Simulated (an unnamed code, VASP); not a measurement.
# BAs in two plane-wave programs, part 2 of 2

One calculation is typed for both programs; each brings its own data sets. How far apart do they land? The cell is taken from a series of runs on this material, whose earlier steps may have relaxed, scaled, displaced or heated it; both programs get it as it stands.

VASP 6.6.1 and the unnamed code.

So far: The starting structure; the unnamed code: zone-centre phonons, r2SCAN.

### 3. VASP: zone-centre phonons, r2SCAN

Level of this step: r2SCAN; plane waves and PAW (B, As) (VASP).

The same cell, functional and mesh now go to VASP, with its own data sets.

Lines of VASP's logs that name or quote its potential files are left out.

Contents of INCAR:

```
SYSTEM = BAs
PREC = Accurate
ENCUT = 550
EDIFF = 1E-08
NELM = 120
ISMEAR = 0
SIGMA = 0.01
LREAL = .FALSE.
ALGO = Normal
METAGGA = R2SCAN
LASPH = .TRUE.
NBANDS = 10
LORBIT = 11
LWAVE = .FALSE.
LCHARG = .FALSE.
ISIF = 2
IBRION = 6
NFREE = 2
POTIM = 0.015
NSW = 1
GGA_COMPAT = .FALSE.
EFERMI = MIDGAP
LMIXTAU = .TRUE.
```

Contents of POSCAR:

```
BAs
1.0
    0.0000000000      2.3919171792      2.3919171792
    2.3919171792      0.0000000000      2.3919171792
    2.3919171792      2.3919171792      0.0000000000
B As
1 1
Direct
    0.0000000000      0.0000000000      0.0000000000
    0.2500000000      0.2500000000      0.2500000000
```

Contents of KPOINTS:

```
Automatic mesh
0
Gamma
6 6 6
0 0 0
```

PAW data sets: B and As (PBE family, release 64).

Launch:

```sh
mpirun -np 1 vasp_std
```

Numbers of over 12 decimals in the logs are rounded to 6 here.

Output:

```text
[banner, memory and clock lines left out]
running    1 mpi-ranks, on    1 nodes
 distrk:  each k-point on    1 cores,    1 groups
 distr:  one band on    1 cores,    1 groups

 POSCAR found type information on POSCAR B As
 POSCAR found :  2 types and       2 ions
|                                                                             |
|               ----> ADVICE to this user running VASP <----                  |
|                                                                             |
|     You enforced a specific xc type in the INCAR file but a different       |
|     [... a line on the potential file left out ...]
|     I HOPE YOU KNOW WHAT YOU ARE DOING!                                     |
|                                                                             |

 LDA part: xc-table for (None), standard interpolation
 POSCAR, INCAR and KPOINTS ok, starting setup
 FFT: planning ... GRIDC
 FFT: planning ... GRID_SOFT
 FFT: planning ... GRID
 WAVECAR not read
 entering main loop
       N       E                     dE             d eps       ncg     rms          rms(c)
DAV:   1     0.191577755217E+01    0.19158E+01   -0.40055E+03   320   0.756E+02
DAV:   2    -0.230730653651E+02   -0.24989E+02   -0.23042E+02   422   0.110E+02
DAV:   3    -0.238306224287E+02   -0.75756E+00   -0.75521E+00   396   0.189E+01
DAV:   4    -0.238325250928E+02   -0.19027E-02   -0.19025E-02   380   0.108E+00
DAV:   5    -0.238325279117E+02   -0.28189E-05   -0.28189E-05   386   0.439E-02    0.497E+00
DAV:   6    -0.221820125354E+02    0.16505E+01   -0.97043E-01   330   0.584E+00    0.286E+00
DAV:   7    -0.220148837224E+02    0.16713E+00   -0.37207E-01   320   0.351E+00    0.817E-01
DAV:   8    -0.220409457842E+02   -0.26062E-01   -0.20934E-01   320   0.345E+00    0.398E-01
DAV:   9    -0.221924309531E+02   -0.15149E+00   -0.18336E-02   350   0.106E+00    0.203E-01
DAV:  10    -0.221998865124E+02   -0.74556E-02   -0.44202E-04   368   0.171E-01    0.192E-01
DAV:  11    -0.222252246464E+02   -0.25338E-01   -0.20196E-03   322   0.426E-01    0.107E-01
DAV:  12    -0.222382160671E+02   -0.12991E-01   -0.69617E-03   324   0.733E-01    0.476E-02
DAV:  13    -0.222382279319E+02   -0.11865E-04   -0.78039E-05   364   0.803E-02    0.328E-02
DAV:  14    -0.222382548649E+02   -0.26933E-04   -0.66422E-06   350   0.237E-02    0.154E-02
DAV:  15    -0.222382788264E+02   -0.23961E-04   -0.11077E-05   344   0.325E-02    0.237E-03
DAV:  16    -0.222382863190E+02   -0.74926E-05   -0.21918E-06   362   0.132E-02    0.155E-03
DAV:  17    -0.222382860074E+02    0.31164E-06   -0.79366E-07   336   0.831E-03    0.313E-04
DAV:  18    -0.222382867127E+02   -0.70532E-06   -0.84649E-08   360   0.208E-03    0.460E-04
DAV:  19    -0.222382866352E+02    0.77545E-07   -0.56710E-09   204   0.634E-04    0.212E-04
DAV:  20    -0.222382867173E+02   -0.82173E-07   -0.68011E-10   196   0.225E-04    0.629E-05
DAV:  21    -0.222382866682E+02    0.49137E-07   -0.19322E-10   190   0.127E-04    0.118E-05
DAV:  22    -0.222382866761E+02   -0.78886E-08   -0.32495E-11   184   0.603E-05
   1 F= -.22238287E+02 E0= -.22238287E+02  d E =0.000000E+00
[...]
2 F= -.22236357E+02 E0= -.22236357E+02  d E =0.000000E+00
[...]
3 F= -.22236357E+02 E0= -.22236357E+02  d E =0.000000E+00
[...]
4 F= -.22236357E+02 E0= -.22236357E+02  d E =0.000000E+00
 Finite differences progress:
  Degree of freedom:   2/  2
  Displacement:        1/  2
  Total:               3/  4
 bond charge predicted
       N       E                     dE             d eps       ncg     rms          rms(c)
DAV:   1    -0.222344596081E+02    0.18974E-02   -0.30488E-01   960   0.312E+00    0.149E-01
DAV:   2    -0.222362729528E+02   -0.18133E-02   -0.71006E-03  1054   0.660E-01    0.887E-02
DAV:   3    -0.222361809704E+02    0.91982E-04   -0.17364E-04  1066   0.125E-01    0.162E-02
DAV:   4    -0.222363275727E+02   -0.14660E-03   -0.15187E-04  1018   0.944E-02    0.490E-03
DAV:   5    -0.222363562524E+02   -0.28680E-04   -0.15537E-05  1008   0.324E-02    0.200E-03
DAV:   6    -0.222363557074E+02    0.54491E-06   -0.20297E-06  1010   0.126E-02    0.962E-04
DAV:   7    -0.222363570079E+02   -0.13004E-05   -0.12851E-06  1008   0.892E-03    0.494E-04
DAV:   8    -0.222363569915E+02    0.16394E-07   -0.22607E-08  1078   0.133E-03    0.359E-04
DAV:   9    -0.222363570116E+02   -0.20138E-07   -0.10591E-08   770   0.814E-04    0.152E-04
DAV:  10    -0.222363569918E+02    0.19852E-07   -0.63574E-09   580   0.754E-04    0.427E-05
DAV:  11    -0.222363569950E+02   -0.31960E-08   -0.50979E-10   568   0.182E-04
   5 F= -.22236357E+02 E0= -.22236357E+02  d E =0.000000E+00
 Finite differences progress:
  Degree of freedom:   2/  2
  Displacement:        2/  2
  Total:               4/  4
```

OUTCAR, selected parts (step 3):

```text
ion  position               nearest neighbor table
   1  0.000  0.000  0.000-   2 2.07   2 2.07   2 2.07   2 2.07
   2  0.250  0.250  0.250-   1 2.07   1 2.07   1 2.07   1 2.07

  LATTYP: Found a face centered cubic cell.
 ALAT       =     4.7838343584

 Subroutine GETGRP returns: Found 24 space group operations
 (whereof 24 operations were pure point group operations)

The static configuration has the point symmetry T_d .

 Found     16 irreducible k-points:

   k-points           NKPTS =     16   k-points in BZ     NKDIM =     16   number of bands    NBANDS=     10

   dimension x,y,z NGX =    28 NGY =   28 NGZ =   28
   dimension x,y,z NGXF=    56 NGYF=   56 NGZF=   56

   ENCUT  =  550.0 eV  40.42 Ry    6.36 a.u.   6.47  6.47  6.47*2*pi/ulx,y,z

   NELECT =       8.0000    total number of electrons

 k-points in reciprocal lattice and weights: Automatic mesh
   0.00000000  0.00000000  0.00000000       0.005
   0.16666667  0.00000000  0.00000000       0.037
   0.33333333  0.00000000  0.00000000       0.037
   0.50000000  0.00000000  0.00000000       0.019
   0.16666667  0.16666667  0.00000000       0.028
   0.33333333  0.16666667  0.00000000       0.111
   0.50000000  0.16666667  0.00000000       0.111
  -0.33333333  0.16666667  0.00000000       0.111
  -0.16666667  0.16666667  0.00000000       0.056
[...]
-0.33333333  0.33333333  0.16666667       0.111
  -0.33333333  0.50000000  0.16666667       0.056

 average (electrostatic) potential at core
       1 -28.2000       2 -53.3567

 E-fermi :   6.7698

 k-point     1 :       0.0000    0.0000    0.0000
  band No.  band energies     occupation
      1     -10.1376      2.00000
      2       5.8688      2.00000
      3       5.9820      2.00000
      4       6.0929      2.00000
      5       9.3343      0.00000
      6       9.4185      0.00000
      7       9.5057      0.00000
      8      11.0768      0.00000
      9      16.3311      0.00000
    ...

 k-point     2 :       0.1667    0.0000    0.0000
  band No.  band energies     occupation
      1      -9.6630      2.00000
      2       2.8371      2.00000
      3       5.2181      2.00000
      4       5.3413      2.00000
      5       9.5690      0.00000
      6      10.2985      0.00000
      7      10.4176      0.00000
      8      13.1245      0.00000
      9      17.7499      0.00000
    ...

 k-point     3 :       0.3333    0.0000    0.0000
  band No.  band energies     occupation
      1      -8.3341      2.00000
      2      -1.1154      2.00000
      3       4.3270      2.00000
      4       4.4432      2.00000
      5       9.1238      0.00000
      6      11.0114      0.00000
      7      11.1723      0.00000
      8      15.3566      0.00000
      9      18.2173      0.00000
    ...

  Total        0.0483530      0.0516594      0.0516594      0.0000000      0.1000193      0.0000000
  in kB        2.8305184      3.0240687      3.0240687      0.0000000      5.8549879      0.0000000
  external PRESSURE =       2.9595519 kB  Pullay stress =       0.0000000 kB

  energy-cutoff  :      550.00
  volume of cell :       27.37
      direct lattice vectors                 reciprocal lattice vectors
     0.000000000  2.391917179  2.391917179    -0.209037338  0.209037338  0.209037338
     2.391917179  0.000000000  2.391917179     0.209037338 -0.209037338  0.209037338
     2.391917179  2.391917179  0.000000000     0.209037338  0.209037338 -0.209037338

 POSITION                                       TOTAL-FORCE (eV/Angst)
 -----------------------------------------------------------------------------------
      0.00000      0.00000      0.00000        -0.257277     -0.000000     -0.000000
      1.18096      1.19596      1.19596         0.257277      0.000000      0.000000
 -----------------------------------------------------------------------------------
    total drift:                                0.000017     -0.000000     -0.000000

  FREE ENERGIE OF THE ION-ELECTRON SYSTEM (eV)
  ---------------------------------------------------
  free  energy   TOTEN  =       -22.2363569950 eV

  energy  without entropy=      -22.2363569950  energy(sigma->0) =      -22.23635699

 Eigenvectors and eigenvalues of the dynamical matrix
 ----------------------------------------------------

   1 f  =   21.065909 THz   132.361007 2PiTHz  702.683073 cm-1    87.121558 meV
             X         Y         Z           dx          dy          dz
      0.000000  0.000000  0.000000     0.000000    0.934837    0.000000
      1.195959  1.195959  1.195959     0.000000   -0.355077    0.000000

   2 f  =   21.065909 THz   132.361007 2PiTHz  702.683073 cm-1    87.121558 meV
             X         Y         Z           dx          dy          dz
      0.000000  0.000000  0.000000     0.934837    0.000000    0.000000
      1.195959  1.195959  1.195959    -0.355077    0.000000    0.000000

   3 f  =   21.065909 THz   132.361007 2PiTHz  702.683073 cm-1    87.121558 meV
             X         Y         Z           dx          dy          dz
      0.000000  0.000000  0.000000     0.000000    0.000000    0.934837
      1.195959  1.195959  1.195959     0.000000    0.000000   -0.355077

   4 f/i=    0.000663 THz     0.004169 2PiTHz    0.022132 cm-1     0.002744 meV
             X         Y         Z           dx          dy          dz
      0.000000  0.000000  0.000000    -0.355077    0.000000    0.000000
      1.195959  1.195959  1.195959    -0.934837    0.000000    0.000000

   5 f/i=    0.000663 THz     0.004169 2PiTHz    0.022132 cm-1     0.002744 meV
             X         Y         Z           dx          dy          dz
      0.000000  0.000000  0.000000     0.000000    0.000000   -0.355077
      1.195959  1.195959  1.195959     0.000000    0.000000   -0.934837

   6 f/i=    0.000663 THz     0.004169 2PiTHz    0.022132 cm-1     0.002744 meV
             X         Y         Z           dx          dy          dz
      0.000000  0.000000  0.000000     0.000000   -0.355077    0.000000
      1.195959  1.195959  1.195959     0.000000   -0.934837    0.000000

 ELASTIC MODULI CONTR FROM IONIC RELAXATION (kBar)
 Direction    XX          YY          ZZ          XY          YZ          ZX
 --------------------------------------------------------------------------------
 XX          -0.0000     -0.0000     -0.0000     -0.0000     -0.0000      0.0000
 YY          -0.0000     -0.0000     -0.0000     -0.0000     -0.0000      0.0000
 ZZ          -0.0000     -0.0000     -0.0000     -0.0000     -0.0000      0.0000
 XY          -0.0000     -0.0000     -0.0000   -151.5823      0.0000      0.0000
 YZ          -0.0000     -0.0000     -0.0000      0.0000   -151.5823      0.0000
 ZX           0.0000      0.0000      0.0000      0.0000      0.0000   -151.5823
 --------------------------------------------------------------------------------

 total charge
# of ion       s       p       d       tot
------------------------------------------
    1        0.667   1.164   0.000   1.831
    2        1.171   1.695   0.091   2.957
--------------------------------------------------
tot          1.837   2.859   0.091   4.787

[... 3 further parts left out ...]
```

CONTCAR:

```
BAs
   1.00000000000000
     0.0000000000000000    2.3919171792000000    2.3919171792000000
     2.3919171792000000    0.0000000000000000    2.3919171792000000
     2.3919171792000000    2.3919171792000000    0.0000000000000000
  B               As
     1     1
Direct
     0.0000000000000000    0.0000000000000000    0.0000000000000000
     0.2531355600709003    0.2468644399290998    0.2468644399290997
```

The last energy, forces, stress and levels in OUTCAR belong to the last displaced cell, not to the cell of POSCAR.

Levels, forces or a CONTCAR printed for this step are those of its last displaced cell, not of the structure at rest.

### 4. Differences

Known differences besides the potentials themselves: VASP keeps PBE cores, the unnamed code makes them for the functional; fixed occupations in the unnamed code, narrow Gaussian smearing in VASP; VASP's run holds the zone centre alone; the data sets hold 108 valence electrons in the unnamed code (on its default PAW (the set named soft_2) files) and 8 in VASP; the cutoff is 500 eV in the unnamed code and 550 eV in VASP; VASP uses finite displacements, the unnamed code perturbation theory. Total energies have different zeros and are not compared.

The two programs side by side:

```tsv
quantity	unnamed code	VASP	difference
optical mode 1 to 3 (cm⁻¹)	699.1	702.7	-0.51 %
```

Modes are paired by rising frequency, not by their patterns, so a pair may set unlike modes beside each other; they are those without the splitting of longitudinal modes.

### 5. Summary of results

| Property | Result |
| --- | --- |
| r.m.s. difference of the optical zone-centre modes, each program's sorted by frequency (zone-centre phonons, r2SCAN) | 3.6 cm⁻¹ |
| difference in optical mode 1 to 3 (zone-centre phonons, r2SCAN) | -0.5 % |

In words: The r.m.s. difference of the optical zone-centre modes, each program's sorted by frequency is 3.6 cm⁻¹ (zone-centre phonons, r2SCAN). The data sets hold unlike numbers of valence electrons (108 in the unnamed code and 8 in VASP), so part of the differences may come from the potentials. Among the rows given in per cent, the largest difference of the zone-centre phonons, r2SCAN pair is in optical mode 1 to 3, -0.5 %. How closely two codes agree says nothing of how well the functional describes the real material.

[Lines on the potential files, build, host, timing and source positions are cut from VASP's logs without a mark.]

[Logs are printed without paths, hosts, clocks, repeated set-up lines and the standing remarks that a program may print on its own settings, such as how far it seeks lower states.]

[Hosts, paths, dates, database ids (printed as entryN), source tags and the programs' standing remarks are cut or masked in the printed files.]

[VASP runs that did not converge can be left out without a line of their own.]
